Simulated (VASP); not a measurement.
# TaC: structure and properties in VASP, part 3 of 4

What structure does TaC take at this level, and what are its properties? The start is a cell from a database of measured crystal structures.

VASP 6.6.1; LDA; plane waves and PAW (Ta_pv, C).

Still holding for the runs below: This run has no spin polarisation. Its electron count is odd, so without a moment it is a metal by construction.

So far. Step 4 (Single point with fields (LDA)): In this run the pressure is 0.02 GPa, small enough to go on. Step 5 (Band structure (LDA)): There is no gap at this level.

The database entry behind the starting cell differs from later determinations by our own check (0.1 to 0.3 % short, probably kX units), so it need not match the best structure at ambient conditions.

## 6. Density of states (LDA)

A density of states needs more k-points than a total energy; ISMEAR = -5 takes tetrahedra, and LORBIT projects the states on the PAW spheres. The mesh is finer than in the run before.

INCAR

```
SYSTEM = TaC
PREC = Accurate
ENCUT = 520
EDIFF = 1E-06
NELM = 100
ISMEAR = -5
SIGMA = 0.05
LREAL = .FALSE.
ALGO = Normal
GGA = CA
NBANDS = 19
LASPH = .TRUE.
LORBIT = 11
LWAVE = .FALSE.
LCHARG = .FALSE.
KPAR = 2
NEDOS = 2001
```

POSCAR

```
TaC
1.0
    0.0000000000      2.2107645693      2.2107645693
    2.2107645693      0.0000000000      2.2107645693
    2.2107645693      2.2107645693      0.0000000000
Ta C
1 1
Direct
    0.0000000000      0.0000000000      0.0000000000
    0.5000000000      0.5000000000      0.5000000000
```

KPOINTS

```
Automatic mesh
0
Gamma
11 11 11
0 0 0
```

PAW data sets: Ta_pv and C (LDA family, release 64).

The run is started by

```
mpirun -np 2 vasp_std
```

The program printed:

```text
[... set-up lines as in an earlier step ...]
 entering main loop
       N       E                     dE             d eps       ncg     rms          rms(c)
DAV:   1     0.896616492163E+02    0.89662E+02   -0.68956E+03  2128   0.767E+02
DAV:   2    -0.247183252738E+02   -0.11438E+03   -0.10842E+03  2477   0.247E+02
DAV:   3    -0.277747594948E+02   -0.30564E+01   -0.30184E+01  2387   0.364E+01
DAV:   4    -0.277850221278E+02   -0.10263E-01   -0.10261E-01  2375   0.235E+00
DAV:   5    -0.277850481990E+02   -0.26071E-04   -0.26082E-04  2354   0.122E-01    0.255E+01
DAV:   6    -0.243776295870E+02    0.34074E+01   -0.52237E+00  2508   0.185E+01    0.913E+00
DAV:   7    -0.243269694469E+02    0.50660E-01   -0.39391E-01  2179   0.379E+00    0.629E+00
DAV:   8    -0.242929442311E+02    0.34025E-01   -0.73845E-02  2226   0.180E+00    0.155E+00
DAV:   9    -0.242886669362E+02    0.42773E-02   -0.61082E-03  2275   0.493E-01    0.121E-01
DAV:  10    -0.242885971560E+02    0.69780E-04   -0.42230E-04  2312   0.180E-01    0.651E-02
DAV:  11    -0.242885688586E+02    0.28297E-04   -0.15427E-05  2263   0.321E-02    0.136E-02
DAV:  12    -0.242885671414E+02    0.17172E-05   -0.24812E-06  1986   0.101E-02    0.619E-03
DAV:  13    -0.242885671531E+02   -0.11728E-07   -0.39889E-08  1076   0.150E-03
   1 F= -.24288567E+02 E0= -.24288567E+02  d E =0.000000E+00
 -----------------------------------------------------------------------------
|                                                                             |
|           W    W    AA    RRRRR   N    N  II  N    N   GGGG   !!!           |
|           W    W   A  A   R    R  NN   N  II  NN   N  G    G  !!!           |
|           W    W  A    A  R    R  N N  N  II  N N  N  G       !!!           |
|           W WW W  AAAAAA  RRRRR   N  N N  II  N  N N  G  GGG   !            |
|           WW  WW  A    A  R   R   N   NN  II  N   NN  G    G                |
|           W    W  A    A  R    R  N    N  II  N    N   GGGG   !!!           |
|                                                                             |
|     Tetrahedron method does not include variations of the Fermi             |
|     occupations, so forces and stress will be inaccurate. We suggest        |
|     using a different smearing scheme ISMEAR = 1 or 2 for metals in         |
|     relaxations.                                                            |
|                                                                             |
 -----------------------------------------------------------------------------
```

Elapsed: 12 s, on 2 MPI ranks of AMD EPYC 7R43, shared host; peak memory 0.21 GiB.

From OUTCAR (step 6):

```text
   k-points           NKPTS =     56   k-points in BZ     NKDIM =     56   number of bands    NBANDS=     19

   NELECT =      15.0000    total number of electrons

 E-fermi :   8.5809

 k-point     1 :       0.0000    0.0000    0.0000
  band No.  band energies     occupation
    ...
      6       7.1282      2.00000
      7       7.1282      2.00000
      8       8.0927      2.00000
      9       8.0927      1.94482
     10       8.0927      2.28867
     11       9.1891      0.00000
     12       9.1891      0.00000
     13      15.5633      0.00000
     14      18.6845      0.00000
     15      20.6523      0.00000
    ...

  Total       -0.0065819     -0.0065819     -0.0065819      0.0000000      0.0000000     -0.0000000
  in kB       -0.4879821     -0.4879821     -0.4879821      0.0000000      0.0000000     -0.0000000
  external PRESSURE =      -0.4879821 kB  Pullay stress =       0.0000000 kB

  FREE ENERGIE OF THE ION-ELECTRON SYSTEM (eV)
  ---------------------------------------------------
  free  energy   TOTEN  =       -24.2885671531 eV

  energy  without entropy=      -24.2885671531  energy(sigma->0) =      -24.28856715

[... 7 parts as in an earlier step ...]

[... 10 further parts left out ...]
```

With tetrahedra the forces and stress of a metal are not exact derivatives of the energy.

This step gave:

```yaml
scf_cycles: 13
irreducible_k_points: 56
free_energy_toten: -24.29 eV
fermi_energy: 8.581 eV
pressure: -0.04880 GPa
dos_at_the_fermi_level: 0.6148 states/eV/cell
```

The density of states has structure finer than the step of the table below, so its rows give means over 1 eV, whole bins alone (the curve runs from -12.0 to 7.92 eV). Peaks (eV: height): total -11.6: 1.31, -5.0: 5.84, 3.5: 2.53, 4.0: 3.37; Ta d -5.0: 1.67, 2.6: 1.50, 3.5: 1.67, 4.0: 2.69; C p -5.0: 1.27, 3.5: 0.32; Ta p -11.3: 0.0789, -5.0: 0.533; Ta s -7.2: 0.0872, 3.5: 0.0957, 5.7: 0.0473, 7.2: 0.0719.

States under -12.0 eV and over 7.9 eV are left out. Table of density of states by energy, zero at the Fermi level; means over each step; values in states/eV/cell:

| energy (eV) | total | Ta d | C p | Ta p | Ta s | C s |
| --- | --- | --- | --- | --- | --- | --- |
| -11 | 0.589 | 0.0604 | 0.00393 | 0.0434 | 0.0151 | 0.249 |
| -10 | 0.0170 | 6.1e-4 | 1.7e-4 | 0.00183 | 4.0e-4 | 0.00738 |
| -9 | 0.0134 | 0.00255 | 0.00227 | 2.0e-4 | 0.00199 | 4.3e-4 |
| -8 | 0.267 | 0.0546 | 0.0485 | 0.00604 | 0.0346 | 0.00729 |
| -7 | 0.733 | 0.163 | 0.148 | 0.0238 | 0.0738 | 0.0168 |
| -6 | 0.698 | 0.167 | 0.156 | 0.0352 | 0.0449 | 0.0125 |
| -5 | 2.76 | 0.906 | 0.638 | 0.170 | 0.00951 | 0.0123 |
| -4 | 0.994 | 0.353 | 0.249 | 0.0361 | 0.00434 | 0.00457 |
| -3 | 0.442 | 0.139 | 0.125 | 0.0188 | 0.00172 | 0.00173 |
| -2 | 0.263 | 0.0808 | 0.0716 | 0.0133 | 0.00110 | 9.2e-4 |
| -1 | 0.530 | 0.236 | 0.0950 | 0.0143 | 0.00526 | 0.00338 |
| 0 | 0.626 | 0.334 | 0.0859 | 0.00812 | 0.00788 | 0.00486 |
| 1 | 0.897 | 0.529 | 0.105 | 0.00632 | 0.0126 | 0.00858 |
| 2 | 1.09 | 0.733 | 0.104 | 0.00557 | 0.0116 | 0.0111 |
| 3 | 1.72 | 1.22 | 0.166 | 0.00915 | 0.0312 | 0.0118 |
| 4 | 1.50 | 1.08 | 0.160 | 0.0108 | 0.0311 | 0.0111 |
| 5 | 0.598 | 0.339 | 0.0765 | 0.0161 | 0.0321 | 0.0205 |
| 6 | 0.627 | 0.315 | 0.0781 | 0.0233 | 0.0384 | 0.0343 |
| 7 | 0.918 | 0.416 | 0.0831 | 0.0459 | 0.0445 | 0.0914 |

The finer mesh and the other smearing move the Fermi level by -0.21 eV from the 8×8×8 run, one measure of the sampling error in the zero of the bands above. Of the states within 0.3 eV of the Fermi level, the largest shares in the PAW spheres are Ta d 53 % and C p 14 %. The rest lies in smaller channels or between the spheres.

## 7. Zone-centre phonons (LDA)

Zone-centre modes test whether the atoms sit at a minimum within this cell. IBRION = 8 takes the force constants from linear response, which needs tightly converged orbitals.

INCAR

```
SYSTEM = TaC
PREC = Accurate
ENCUT = 520
EDIFF = 1E-08
NELM = 100
ISMEAR = 1
SIGMA = 0.2
LREAL = .FALSE.
ALGO = Normal
GGA = CA
NBANDS = 13
LASPH = .TRUE.
LORBIT = 11
LWAVE = .FALSE.
LCHARG = .FALSE.
KPAR = 2
IBRION = 8
ISIF = 2
```

POSCAR is that of step 6.

KPOINTS

```
Automatic mesh
0
Gamma
15 15 15
0 0 0
```

The run is started by

```
mpirun -np 2 vasp_std
```

The program printed:

```text
[... set-up lines as in an earlier step ...]
 entering main loop
       N       E                     dE             d eps       ncg     rms          rms(c)
DAV:   1     0.778410519254E+02    0.77841E+02   -0.79737E+03  3120   0.113E+03
DAV:   2    -0.249511868010E+02   -0.10279E+03   -0.98220E+02  3715   0.298E+02
DAV:   3    -0.277640539056E+02   -0.28129E+01   -0.27825E+01  3843   0.444E+01
DAV:   4    -0.277854838108E+02   -0.21430E-01   -0.21421E-01  3425   0.415E+00
DAV:   5    -0.277856277133E+02   -0.14390E-03   -0.14390E-03  3825   0.322E-01    0.255E+01
DAV:   6    -0.243695667618E+02    0.34161E+01   -0.93270E+00  3625   0.271E+01    0.945E+00
DAV:   7    -0.243225731403E+02    0.46994E-01   -0.45467E-01  3700   0.522E+00    0.609E+00
DAV:   8    -0.242900756458E+02    0.32497E-01   -0.10623E-01  3690   0.233E+00    0.103E+00
DAV:   9    -0.242852188988E+02    0.48567E-02   -0.12910E-02  3605   0.696E-01    0.113E-01
DAV:  10    -0.242852011494E+02    0.17749E-04   -0.74540E-04  3821   0.329E-01    0.525E-02
DAV:  11    -0.242851288778E+02    0.72272E-04   -0.11859E-04  3750   0.936E-02    0.983E-03
DAV:  12    -0.242851290718E+02   -0.19402E-06   -0.15647E-05  3660   0.330E-02    0.493E-03
DAV:  13    -0.242851289617E+02    0.11014E-06   -0.15550E-07  3850   0.378E-03    0.448E-03
DAV:  14    -0.242851288415E+02    0.12019E-06   -0.28137E-07  3640   0.339E-03    0.489E-04
DAV:  15    -0.242851288439E+02   -0.24272E-08   -0.93175E-09  2296   0.772E-04
   1 F= -.24285129E+02 E0= -.24283813E+02  d E =-.394766E-02
 Linear response reoptimize wavefunctions to high precision
DAV:   1    -0.242851288446E+02   -0.67575E-09   -0.12602E-09  2779   0.270E-04
DAV:   2    -0.242851288446E+02   -0.28194E-10   -0.11261E-10  1725   0.807E-05
 Linear response DOF=           2
 Linear response progress:
  Degree of freedom:   1/  2
       N       E                     dE             d eps       ncg     rms          rms(c)
RMM:   1    -0.139644596723E+00   -0.13964E+00    0.10851E+01  7742   0.259E+01
RMM:   2    -0.168840013610E+00   -0.29195E-01   -0.29306E-02 11940   0.159E+00    0.120E-01
RMM:   3    -0.167846222915E+00    0.99379E-03   -0.13211E-03 13524   0.249E-01    0.581E-02
RMM:   4    -0.167147672424E+00    0.69855E-03   -0.22064E-04 14516   0.109E-01    0.210E-02
RMM:   5    -0.166940472461E+00    0.20720E-03   -0.22403E-05 14664   0.274E-02    0.405E-03
RMM:   6    -0.166933668612E+00    0.68038E-05   -0.44107E-06 14523   0.930E-03    0.104E-03
RMM:   7    -0.166930031212E+00    0.36374E-05   -0.51632E-07 15271   0.321E-03    0.381E-04
RMM:   8    -0.166931128044E+00   -0.10968E-05   -0.81401E-07 15130   0.138E-03    0.137E-04
RMM:   9    -0.166932292777E+00   -0.11647E-05   -0.55365E-07 15171   0.643E-04    0.576E-05
RMM:  10    -0.166932986562E+00   -0.69378E-06   -0.20853E-07 14095   0.374E-04    0.195E-05
RMM:  11    -0.166933133739E+00   -0.14718E-06   -0.18434E-07 16047   0.194E-04    0.914E-06
RMM:  12    -0.166933223547E+00   -0.89808E-07   -0.81957E-08 15520   0.107E-04    0.188E-06
RMM:  13    -0.166933262288E+00   -0.38741E-07   -0.64488E-08 14883   0.649E-05    0.960E-07
RMM:  14    -0.166933283390E+00   -0.21102E-07   -0.39507E-08 14123   0.392E-05    0.646E-07
RMM:  15    -0.166933286985E+00   -0.35952E-08   -0.26416E-08 10355   0.239E-05    0.189E-07
 first order change of Fermi-energy   0.14019E-03
 force on displaced ion       1 direction 1 : -13.457   0.000   0.000
 Linear response progress:
  Degree of freedom:   2/  2
       N       E                     dE             d eps       ncg     rms          rms(c)
RMM:   1    -0.124686738049E+00   -0.12469E+00    0.24614E-02 16377   0.217E+00
RMM:   2    -0.119564968414E+00    0.51218E-02   -0.34548E-03 12896   0.404E-01    0.159E-01
RMM:   3    -0.119825551462E+00   -0.26058E-03   -0.92501E-04 11301   0.189E-01    0.740E-02
RMM:   4    -0.120693221295E+00   -0.86767E-03   -0.49290E-04 11892   0.132E-01    0.163E-02
RMM:   5    -0.120718493663E+00   -0.25272E-04   -0.19977E-05 13317   0.342E-02    0.343E-03
RMM:   6    -0.120729894355E+00   -0.11401E-04   -0.15339E-06 13486   0.778E-03    0.127E-03
RMM:   7    -0.120720551935E+00    0.93424E-05   -0.18053E-07 13576   0.234E-03    0.231E-04
RMM:   8    -0.120722732375E+00   -0.21804E-05   -0.32795E-08 14026   0.776E-04    0.115E-04
RMM:   9    -0.120721777904E+00    0.95447E-06   -0.65331E-09 13705   0.275E-04    0.181E-05
RMM:  10    -0.120721593598E+00    0.18431E-06   -0.28107E-08 15142   0.927E-05    0.775E-06
RMM:  11    -0.120721656471E+00   -0.62873E-07   -0.91731E-09 14220   0.292E-05    0.174E-06
RMM:  12    -0.120721678471E+00   -0.22000E-07    0.83444E-10 14183   0.105E-05    0.594E-07
RMM:  13    -0.120721679745E+00   -0.12741E-08   -0.10228E-09  9075   0.315E-06    0.312E-07
 first order change of Fermi-energy   0.19481E-03
 force on displaced ion       2 direction 1 : -13.457   0.000   0.000
 Linear response finished
```

It took 2.6 min on 2 MPI ranks; peak memory 0.57 GiB; 5.2 min of CPU time.

From OUTCAR (step 7):

```text
   k-points           NKPTS =    120   k-points in BZ     NKDIM =    120   number of bands    NBANDS=     13

   NELECT =      15.0000    total number of electrons

  Total        0.0047797      0.0047797      0.0047797      0.0000000      0.0000000      0.0000000
  in kB        0.3543661      0.3543661      0.3543661      0.0000000      0.0000000      0.0000000
  external PRESSURE =       0.3543661 kB  Pullay stress =       0.0000000 kB

 POSITION                                       TOTAL-FORCE (eV/Angst)
 -----------------------------------------------------------------------------------
      0.00000      0.00000      0.00000         0.000000      0.000000     -0.000000
      2.21076      2.21076      2.21076        -0.000000     -0.000000      0.000000
 -----------------------------------------------------------------------------------
    total drift:                                0.000000     -0.000000     -0.000000

 Eigenvectors and eigenvalues of the dynamical matrix
 ----------------------------------------------------

   1 f  =   17.088104 THz   107.367727 2PiTHz  569.997810 cm-1    70.670690 meV
             X         Y         Z           dx          dy          dz
      0.000000  0.000000  0.000000     0.000000    0.249492    0.000000
      2.210765  2.210765  2.210765     0.000000   -0.968377    0.000000

   2 f  =   17.088104 THz   107.367727 2PiTHz  569.997810 cm-1    70.670690 meV
             X         Y         Z           dx          dy          dz
      0.000000  0.000000  0.000000    -0.249492    0.000000    0.000000
      2.210765  2.210765  2.210765     0.968377    0.000000    0.000000

   3 f  =   17.088104 THz   107.367727 2PiTHz  569.997810 cm-1    70.670690 meV
             X         Y         Z           dx          dy          dz
      0.000000  0.000000  0.000000     0.000000    0.000000   -0.249492
      2.210765  2.210765  2.210765     0.000000    0.000000    0.968377

   4 f/i=    0.000006 THz     0.000037 2PiTHz    0.000197 cm-1     0.000024 meV
             X         Y         Z           dx          dy          dz
      0.000000  0.000000  0.000000     0.968377    0.000000    0.000000
      2.210765  2.210765  2.210765     0.249492    0.000000    0.000000

   5 f/i=    0.000006 THz     0.000037 2PiTHz    0.000197 cm-1     0.000024 meV
             X         Y         Z           dx          dy          dz
      0.000000  0.000000  0.000000     0.000000    0.000000    0.968377
      2.210765  2.210765  2.210765     0.000000    0.000000    0.249492

   6 f/i=    0.000006 THz     0.000037 2PiTHz    0.000198 cm-1     0.000024 meV
             X         Y         Z           dx          dy          dz
      0.000000  0.000000  0.000000     0.000000   -0.968377    0.000000
      2.210765  2.210765  2.210765     0.000000   -0.249492    0.000000

 ELASTIC MODULI CONTR FROM IONIC RELAXATION (kBar)
 Direction    XX          YY          ZZ          XY          YZ          ZX
 --------------------------------------------------------------------------------
 XX           0.0000      0.0000      0.0000      0.0000      0.0000      0.0000
 YY           0.0000      0.0000      0.0000      0.0000      0.0000      0.0000
 ZZ           0.0000      0.0000      0.0000      0.0000      0.0000      0.0000
 XY           0.0000      0.0000      0.0000      0.0000      0.0000      0.0000
 YZ           0.0000      0.0000      0.0000      0.0000      0.0000      0.0000
 ZX           0.0000      0.0000      0.0000      0.0000      0.0000      0.0000
 --------------------------------------------------------------------------------

[... 6 parts as in an earlier step ...]

[... 4 further parts left out ...]
```

Energies printed during the response cycles are not total energies of the cell.

Numbers from this step:

```yaml
bands: 13
irreducible_k_points: 120
pressure_of_the_cell: 0.03544 GPa
largest_force_of_the_cell: 0 eV/Å
fermi_energy: 8.510 eV
```

The modes at Γ (shares of kinetic energy by element, %):

| mode | frequency (cm⁻¹) | symmetry | Ta % | C % |
| --- | --- | --- | --- | --- |
| 1 | 0.0 | acoustic | 94 | 6 |
| 2 | 0.0 | acoustic | 94 | 6 |
| 3 | 0.0 | acoustic | 94 | 6 |
| 4 | 570.0 | T1u | 6 | 94 |
| 5 | 570.0 | T1u | 6 | 94 |
| 6 | 570.0 | T1u | 6 | 94 |

Displacements in mode 4 (570.0 cm⁻¹), the largest set to 1:
```
Ta1  0.00  0.00 -0.07
C2   0.00  0.00  1.00
```

The three acoustic modes come out at zero, and all others are real. By the characters of their eigenvectors the optical modes sort into (cm⁻¹) infrared active: T1u 570.

## 8. Volume scan with LDA, volume scale 0.94

An equation of state needs energies on both sides of the minimum, all on one mesh and cutoff.

INCAR

```
SYSTEM = TaC
PREC = Accurate
ENCUT = 520
EDIFF = 1E-06
NELM = 100
ISMEAR = 0
SIGMA = 0.05
LREAL = .FALSE.
ALGO = Normal
GGA = CA
NBANDS = 13
LASPH = .TRUE.
LORBIT = 11
LWAVE = .FALSE.
LCHARG = .FALSE.
KPAR = 2
ISIF = 2
```

POSCAR

```
TaC
1.0
    0.0000000000      2.1656342617      2.1656342617
    2.1656342617      0.0000000000      2.1656342617
    2.1656342617      2.1656342617      0.0000000000
Ta C
1 1
Direct
    0.0000000000      0.0000000000      0.0000000000
    0.5000000000      0.5000000000      0.5000000000
```

KPOINTS

```
Automatic mesh
0
Gamma
8 8 8
0 0 0
```

The run is started by

```
mpirun -np 2 vasp_std
```

The program printed:

```text
[... set-up lines as in an earlier step ...]
 entering main loop
       N       E                     dE             d eps       ncg     rms          rms(c)
DAV:   1     0.800635626270E+02    0.80064E+02   -0.80452E+03   754   0.115E+03
DAV:   2    -0.248556913286E+02   -0.10492E+03   -0.10009E+03   904   0.298E+02
DAV:   3    -0.276447370649E+02   -0.27890E+01   -0.27453E+01   929   0.444E+01
DAV:   4    -0.276649202913E+02   -0.20183E-01   -0.20166E-01   839   0.405E+00
DAV:   5    -0.276650405303E+02   -0.12024E-03   -0.12024E-03   920   0.286E-01    0.287E+01
DAV:   6    -0.242626995371E+02    0.34023E+01   -0.90749E+00   849   0.273E+01    0.110E+01
DAV:   7    -0.242217250896E+02    0.40974E-01   -0.39546E-01   899   0.515E+00    0.683E+00
DAV:   8    -0.241892394169E+02    0.32486E-01   -0.76814E-02   869   0.199E+00    0.108E+00
DAV:   9    -0.241857024289E+02    0.35370E-02   -0.87577E-03   869   0.589E-01    0.109E-01
DAV:  10    -0.241856685980E+02    0.33831E-04   -0.52133E-04   917   0.268E-01    0.290E-02
DAV:  11    -0.241856497555E+02    0.18842E-04   -0.38776E-05   897   0.600E-02    0.715E-03
DAV:  12    -0.241856499366E+02   -0.18105E-06   -0.37261E-06   823   0.184E-02
   1 F= -.24185650E+02 E0= -.24184385E+02  d E =-.253064E-02
```

The job ended after 5.2 s (2 MPI ranks; peak memory 0.19 GiB).

OUTCAR, selected parts (step 8):

```text
   ENCUT  =  520.0 eV  38.22 Ry    6.18 a.u.   5.69  5.69  5.69*2*pi/ulx,y,z

   NELECT =      15.0000    total number of electrons

 E-fermi :   9.4843

 k-point     1 :       0.0000    0.0000    0.0000
  band No.  band energies     occupation
    ...
      6       7.6623      2.00000
      7       7.6623      2.00000
      8       8.7279      2.00000
      9       8.7279      2.00000
     10       8.7279      2.00000
     11       9.9189      0.00000
     12       9.9189      0.00000
     13      17.0038      0.00000

  Total        3.2042548      3.2042548      3.2042548     -0.0000000     -0.0000000      0.0000000
  in kB      252.7273732    252.7273732    252.7273732     -0.0000000     -0.0000000      0.0000000
  external PRESSURE =     252.7273732 kB  Pullay stress =       0.0000000 kB

 POSITION                                       TOTAL-FORCE (eV/Angst)
 -----------------------------------------------------------------------------------
      0.00000      0.00000      0.00000        -0.000000      0.000000      0.000000
      2.16563      2.16563      2.16563         0.000000     -0.000000     -0.000000
 -----------------------------------------------------------------------------------
    total drift:                                0.000000     -0.000000     -0.000000

  FREE ENERGIE OF THE ION-ELECTRON SYSTEM (eV)
  ---------------------------------------------------
  free  energy   TOTEN  =       -24.1856499366 eV

  energy  without entropy=      -24.1831192932  energy(sigma->0) =      -24.18438461

[... 4 parts as in an earlier step ...]

[... 12 further parts left out ...]
```

The scan keeps the cell's shape and the fractional positions fixed.

Numbers from this step:

| Quantity | Value |
| --- | --- |
| SCF cycles | 12 |
| irreducible k-points | 29 |
| free energy (TOTEN) | -24.19 eV |
| energy at zero smearing | -24.18 eV |
| Fermi energy | 9.484 eV |
| pressure | 25.27 GPa |

The pressure here is 25.27 GPa.

(Continued in part 4 of 4.)

[Lines on the potential files, build, host, timing and source positions are cut from VASP's logs without a mark.]

[Logs are printed without paths, hosts, clocks, repeated set-up lines and the standing remarks that a program may print on its own settings, such as how far it seeks lower states.]

[Hosts, paths, dates, database ids (printed as entryN), source tags and the programs' standing remarks are cut or masked in the printed files.]

[A measured line is paired with the nearest computed mode of its activity, which favours agreement.]

[In band tables of VASP the shares of atoms and orbitals are scaled to a sum of 1 inside the atoms' spheres.]
